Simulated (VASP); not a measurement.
# LiCuO2 (C2/m) in VASP: further runs, part 2 of 2

VASP 6.6.1.

## 3. Single point, r2SCAN+U, collinear spin, zero start

POSCAR reads:

```
LiCuO2
1.0
    2.8529077800     -1.3485727400      0.0000000000
    2.8529077800      1.3485727400      0.0000000000
   -2.7086224800      0.0000000000      4.8004944600
Cu Li O
1 1 2
Direct
    0.0000000000      0.0000000000      0.0000000000
    0.0000000000      0.0000000000      0.5000000000
    0.4247229500      0.4247229500      0.7478558000
    0.5752770500      0.5752770500      0.2521442000
```

INCAR.step1 reads:

```
PREC = Accurate
ENCUT = 520
ISMEAR = 0
SIGMA = 0.05
LREAL = False
LASPH = True
NELM = 150
ISPIN = 2
MAGMOM = 0 0 0 0
LMAXMIX = 4
LDAU = True
LDAUTYPE = 1
LDAUL = 2 -1 -1
LDAUU = 3 0 0
LDAUJ = 0.7 0 0
NBANDS = 25
GGA = PE
ALGO = Normal
EDIFF = 1E-4
LWAVE = True
LCHARG = False
```

INCAR.step2 reads:

```
PREC = Accurate
ENCUT = 520
EDIFF = 1E-7
ISMEAR = 0
SIGMA = 0.05
LREAL = False
LASPH = True
NELM = 150
ALGO = Normal
ISIF = 2
LWAVE = False
LCHARG = False
ISPIN = 2
MAGMOM = 0 0 0 0
LORBIT = 11
LMAXMIX = 4
LDAU = True
LDAUTYPE = 1
LDAUL = 2 -1 -1
LDAUU = 3 0 0
LDAUJ = 0.7 0 0
LDAUPRINT = 1
METAGGA = R2SCAN
LMIXTAU = True
NBANDS = 25
ISTART = 1
```

KPOINTS reads:

```
regular mesh
0
Gamma
  8 8 4
```

Potentials or basis: VASP PAW PBE potentials, release 64 (Cu, Li_sv, O).

Run with:

```bash
> cat potpaw_PBE.64/Cu/POTCAR potpaw_PBE.64/Li_sv/POTCAR potpaw_PBE.64/O/POTCAR > POTCAR
> cp INCAR.step1 INCAR
> mpirun -np 1 vasp_std > vasp.out
> cp INCAR.step2 INCAR
> mpirun -np 1 vasp_std > vasp.out
```

OUTCAR:

```text
PREC = Accurate
   ENCUT = 520
   EDIFF = 1E-7
   ISMEAR = 0
   LREAL = False
   LASPH = True
   NELM = 150
   ISIF = 2
   ISPIN = 2
   LORBIT = 11
   METAGGA = R2SCAN
   ISTART = 1

 ion  position               nearest neighbor table
   1  0.000  0.000  0.000-   4 1.83   4 1.83   3 1.83   3 1.83
   2  0.000  0.000  0.500-   3 2.11   3 2.11   4 2.11   4 2.11   3 2.12   4 2.12
   3  0.425  0.425  0.748-   1 1.83   1 1.83   2 2.11   2 2.11   2 2.12
   4  0.575  0.575  0.252-   1 1.83   1 1.83   2 2.11   2 2.11   2 2.12

  LATTYP: Found a base centered monoclinic cell.
 ALAT       =     5.7058155600
 B/A-ratio  =     0.4727011330
 C/A-ratio  =     0.9660198253
 COS(beta)  =    -0.4914108149

  Lattice vectors:

 A1 = (   2.8529077800,  -1.3485727400,   0.0000000000)
 A2 = (   2.8529077800,   1.3485727400,   0.0000000000)
 A3 = (  -2.7086224800,   0.0000000000,   4.8004944600)

Analysis of symmetry for initial positions (statically):
=====================================================================
 Subroutine PRICEL returns:
 Original cell was already a primitive cell.

 Routine SETGRP: Setting up the symmetry group for a
 base centered monoclinic supercell.

 Subroutine GETGRP returns: Found  4 space group operations
 (whereof  4 operations were pure point group operations)
 out of a pool of  4 trial point group operations.

The static configuration has the point symmetry C_2h.

Analysis of symmetry for dynamics (positions and initial velocities):
=====================================================================
[... 201 lines left out ...]
  o =  0.9798  v =  0.0000  0.0000  0.0000  0.0000  0.0000 -0.9763 -0.2165  0.0000  0.0000  0.0000      0.0000  0.0000  0.0000  0.0000  0.0000  0.0000  0.0000  0.0000  0.0000  0.0000
  o =  0.9896  v =  0.0000  0.0000 -0.8308  0.1946 -0.5214  0.0000  0.0000  0.0000  0.0000  0.0000      0.0000  0.0000  0.0000  0.0000  0.0000  0.0000  0.0000  0.0000  0.0000  0.0000
  o =  0.9896  v =  0.0000  0.0000  0.0000  0.0000  0.0000  0.0000  0.0000 -0.8308  0.1946 -0.5214      0.0000  0.0000  0.0000  0.0000  0.0000  0.0000  0.0000  0.0000  0.0000  0.0000

 number of electron      26.0000011 magnetization       0.0000000

 Free energy of the ion-electron system (eV)
  ---------------------------------------------------
  ext. energy  EPLUGINS =         0.00000000
  ---------------------------------------------------
  free energy    TOTEN  =       -29.37701443 eV

  energy without entropy =      -29.37701443  energy(sigma->0) =      -29.37701443

 E-fermi :   2.9762     XC(G=0): -11.6930

 val. band max:        2.6798193514   @ k =   0.0000   0.0000   0.2500
 cond. band min:       3.5158834212   @ k =  -0.3750   0.3750   0.0000
 fundamental gap:      0.8360640697
 Fermi energy:         2.9762404607

 spin component 1

 k-point     1 :       0.0000    0.0000    0.0000
  band No.  band energies     occupation
      1     -41.7885      1.00000
      2     -16.6908      1.00000
      3     -15.2323      1.00000
      4      -4.0591      1.00000
      5      -2.6750      1.00000
      6      -1.2675      1.00000
[... 1337 lines left out ...]
     24      24.7207      0.00000
     25      27.1611      0.00000

 [... further k-points ...]
[... 5 lines left out ...]
  --------------------------------------------------------------------------------------
  -------------------------------------------------------------------------------------
  Total       -0.1160209     -0.2589805     -0.0848012      0.0000000      0.0000000     -0.0085602
  in kB       -5.0323248    -11.2330987     -3.6781945      0.0000000      0.0000000     -0.3712909
  external PRESSURE =      -6.6478727 kB  Pullay stress =       0.0000000 kB

 VOLUME and BASIS-vectors are now :
 -----------------------------------------------------------------------------
  energy-cutoff  :      520.00
  volume of cell :       36.94
      direct lattice vectors                 reciprocal lattice vectors
     2.852907780 -1.348572740  0.000000000     0.175259784 -0.370762351  0.098888269
     2.852907780  1.348572740  0.000000000     0.175259784  0.370762351  0.098888269
    -2.708622480  0.000000000  4.800494460     0.000000000  0.000000000  0.208311875

 POSITION                                       TOTAL-FORCE (eV/Angst)
 -----------------------------------------------------------------------------------
      0.00000      0.00000      0.00000        -0.000000      0.000000      0.000000
     -1.35431      0.00000      2.40025        -0.000000      0.000000      0.000000
      0.39773      0.00000      3.59008        -0.002018      0.000000      0.073164
      2.59946      0.00000      1.21042         0.002018      0.000000     -0.073164
 -----------------------------------------------------------------------------------
    total drift:                               -0.000000      0.000000      0.000000

  FREE ENERGIE OF THE ION-ELECTRON SYSTEM (eV)
  ---------------------------------------------------
  free  energy   TOTEN  =       -29.3770144250 eV

  energy  without entropy=      -29.3770144250  energy(sigma->0) =      -29.37701443

 total charge

# of ion       s       p       d       tot
------------------------------------------
    1        0.482   0.613   9.081  10.176
    2        2.012   0.015   0.000   2.028
    3        1.573   3.435   0.000   5.008
    4        1.573   3.435   0.000   5.008
--------------------------------------------------
tot          5.640   7.499   9.081  22.220

 magnetization (x)

# of ion       s       p       d       tot
------------------------------------------
    1       -0.000  -0.000   0.000   0.000
    2        0.000  -0.000   0.000   0.000
    3        0.000   0.000   0.000   0.000
    4        0.000   0.000   0.000   0.000
--------------------------------------------------
tot          0.000   0.000   0.000   0.000
```

OUTCAR.step1:

```text
PREC = Accurate
   ENCUT = 520
   ISMEAR = 0
   LREAL = False
   LASPH = True
[... 1601 lines left out ...]
      0.00000      0.00000      0.00000         0.000000      0.000000      0.000000
     -1.35431      0.00000      2.40025        -0.000000      0.000000      0.000000
      0.39773      0.00000      3.59008         0.020037      0.000000     -0.292366
      2.59946      0.00000      1.21042        -0.020037      0.000000      0.292366
 -----------------------------------------------------------------------------------
    total drift:                               -0.000000      0.000000      0.000000

  FREE ENERGIE OF THE ION-ELECTRON SYSTEM (eV)
  ---------------------------------------------------
  free  energy   TOTEN  =       -19.0576521794 eV

  energy  without entropy=      -19.0576521794  energy(sigma->0) =      -19.05765218
```

OSZICAR.step1:

```text
N       E                     dE             d eps       ncg     rms          rms(c)
DAV:   1     0.191636955825E+03    0.19164E+03   -0.12852E+04  8596   0.144E+03
DAV:   2    -0.711388829826E+01   -0.19875E+03   -0.18215E+03  8443   0.331E+02
DAV:   3    -0.261409735770E+02   -0.19027E+02   -0.18565E+02 11657   0.953E+01
DAV:   4    -0.268531015591E+02   -0.71213E+00   -0.70710E+00 10259   0.147E+01
DAV:   5    -0.268636303849E+02   -0.10529E-01   -0.10525E-01  9745   0.191E+00    0.203E+01
DAV:   6    -0.254627270990E+02    0.14009E+01   -0.14302E+02 10343   0.160E+02    0.165E+01
DAV:   7    -0.190327977430E+02    0.64299E+01   -0.13875E+01 10103   0.927E+01    0.272E+00
DAV:   8    -0.190787172141E+02   -0.45919E-01   -0.10592E+00  9758   0.801E+00    0.171E+00
DAV:   9    -0.190601105966E+02    0.18607E-01   -0.61167E-02 12233   0.853E+00    0.604E-01
DAV:  10    -0.190582777563E+02    0.18328E-02   -0.31511E-02 10839   0.546E+00    0.285E-01
DAV:  11    -0.190575378203E+02    0.73994E-03   -0.58517E-03 11247   0.233E+00    0.613E-02
DAV:  12    -0.190576549258E+02   -0.11711E-03   -0.78500E-04 11868   0.337E-01    0.274E-02
DAV:  13    -0.190576521794E+02    0.27463E-05   -0.15348E-05  4297   0.109E-01
   1 F= -.19057652E+02 E0= -.19057652E+02  d E =-.183657E-12  mag=     0.0000
```

Wall time 11 min (1 thread of AMD EPYC 9R45 (Zen 5), shared host); peak memory 0.22 GiB.

What came out:

* Free energy: -29.3770 eV
* Largest force: 0.073 eV/Å
* Band gap on the k mesh: 0.84 eV (least direct gap 1.24 eV)
* Net moment: 0.00 μB per cell
* Valence electrons inside the program's atomic spheres: Cu 10.18; Li 2.03; O 5.01

Forces on the atoms (eV/Å):
```
Cu   0.000  0.000  0.000
Li   0.000  0.000  0.000
O   -0.002  0.000  0.073
O    0.002  0.000 -0.073
```

Eigenvalues of the final occupation matrices:
| site | spin | trace | eigenvalues |
| --- | --- | --- | --- |
| site 1 d | 1 | 4.55 | 0.64 0.96 0.98 0.98 0.99 |
| site 1 d | 2 | 4.55 | 0.64 0.96 0.98 0.98 0.99 |

Caveat: the cutoff is under 1.25 times the usual one of these potentials, so pressure, stress and relaxed cells hold a basis-set (Pulay) error; the PAW data sets were made with another functional, which shifts forces and pressure a little. A k mesh can miss the band edges.
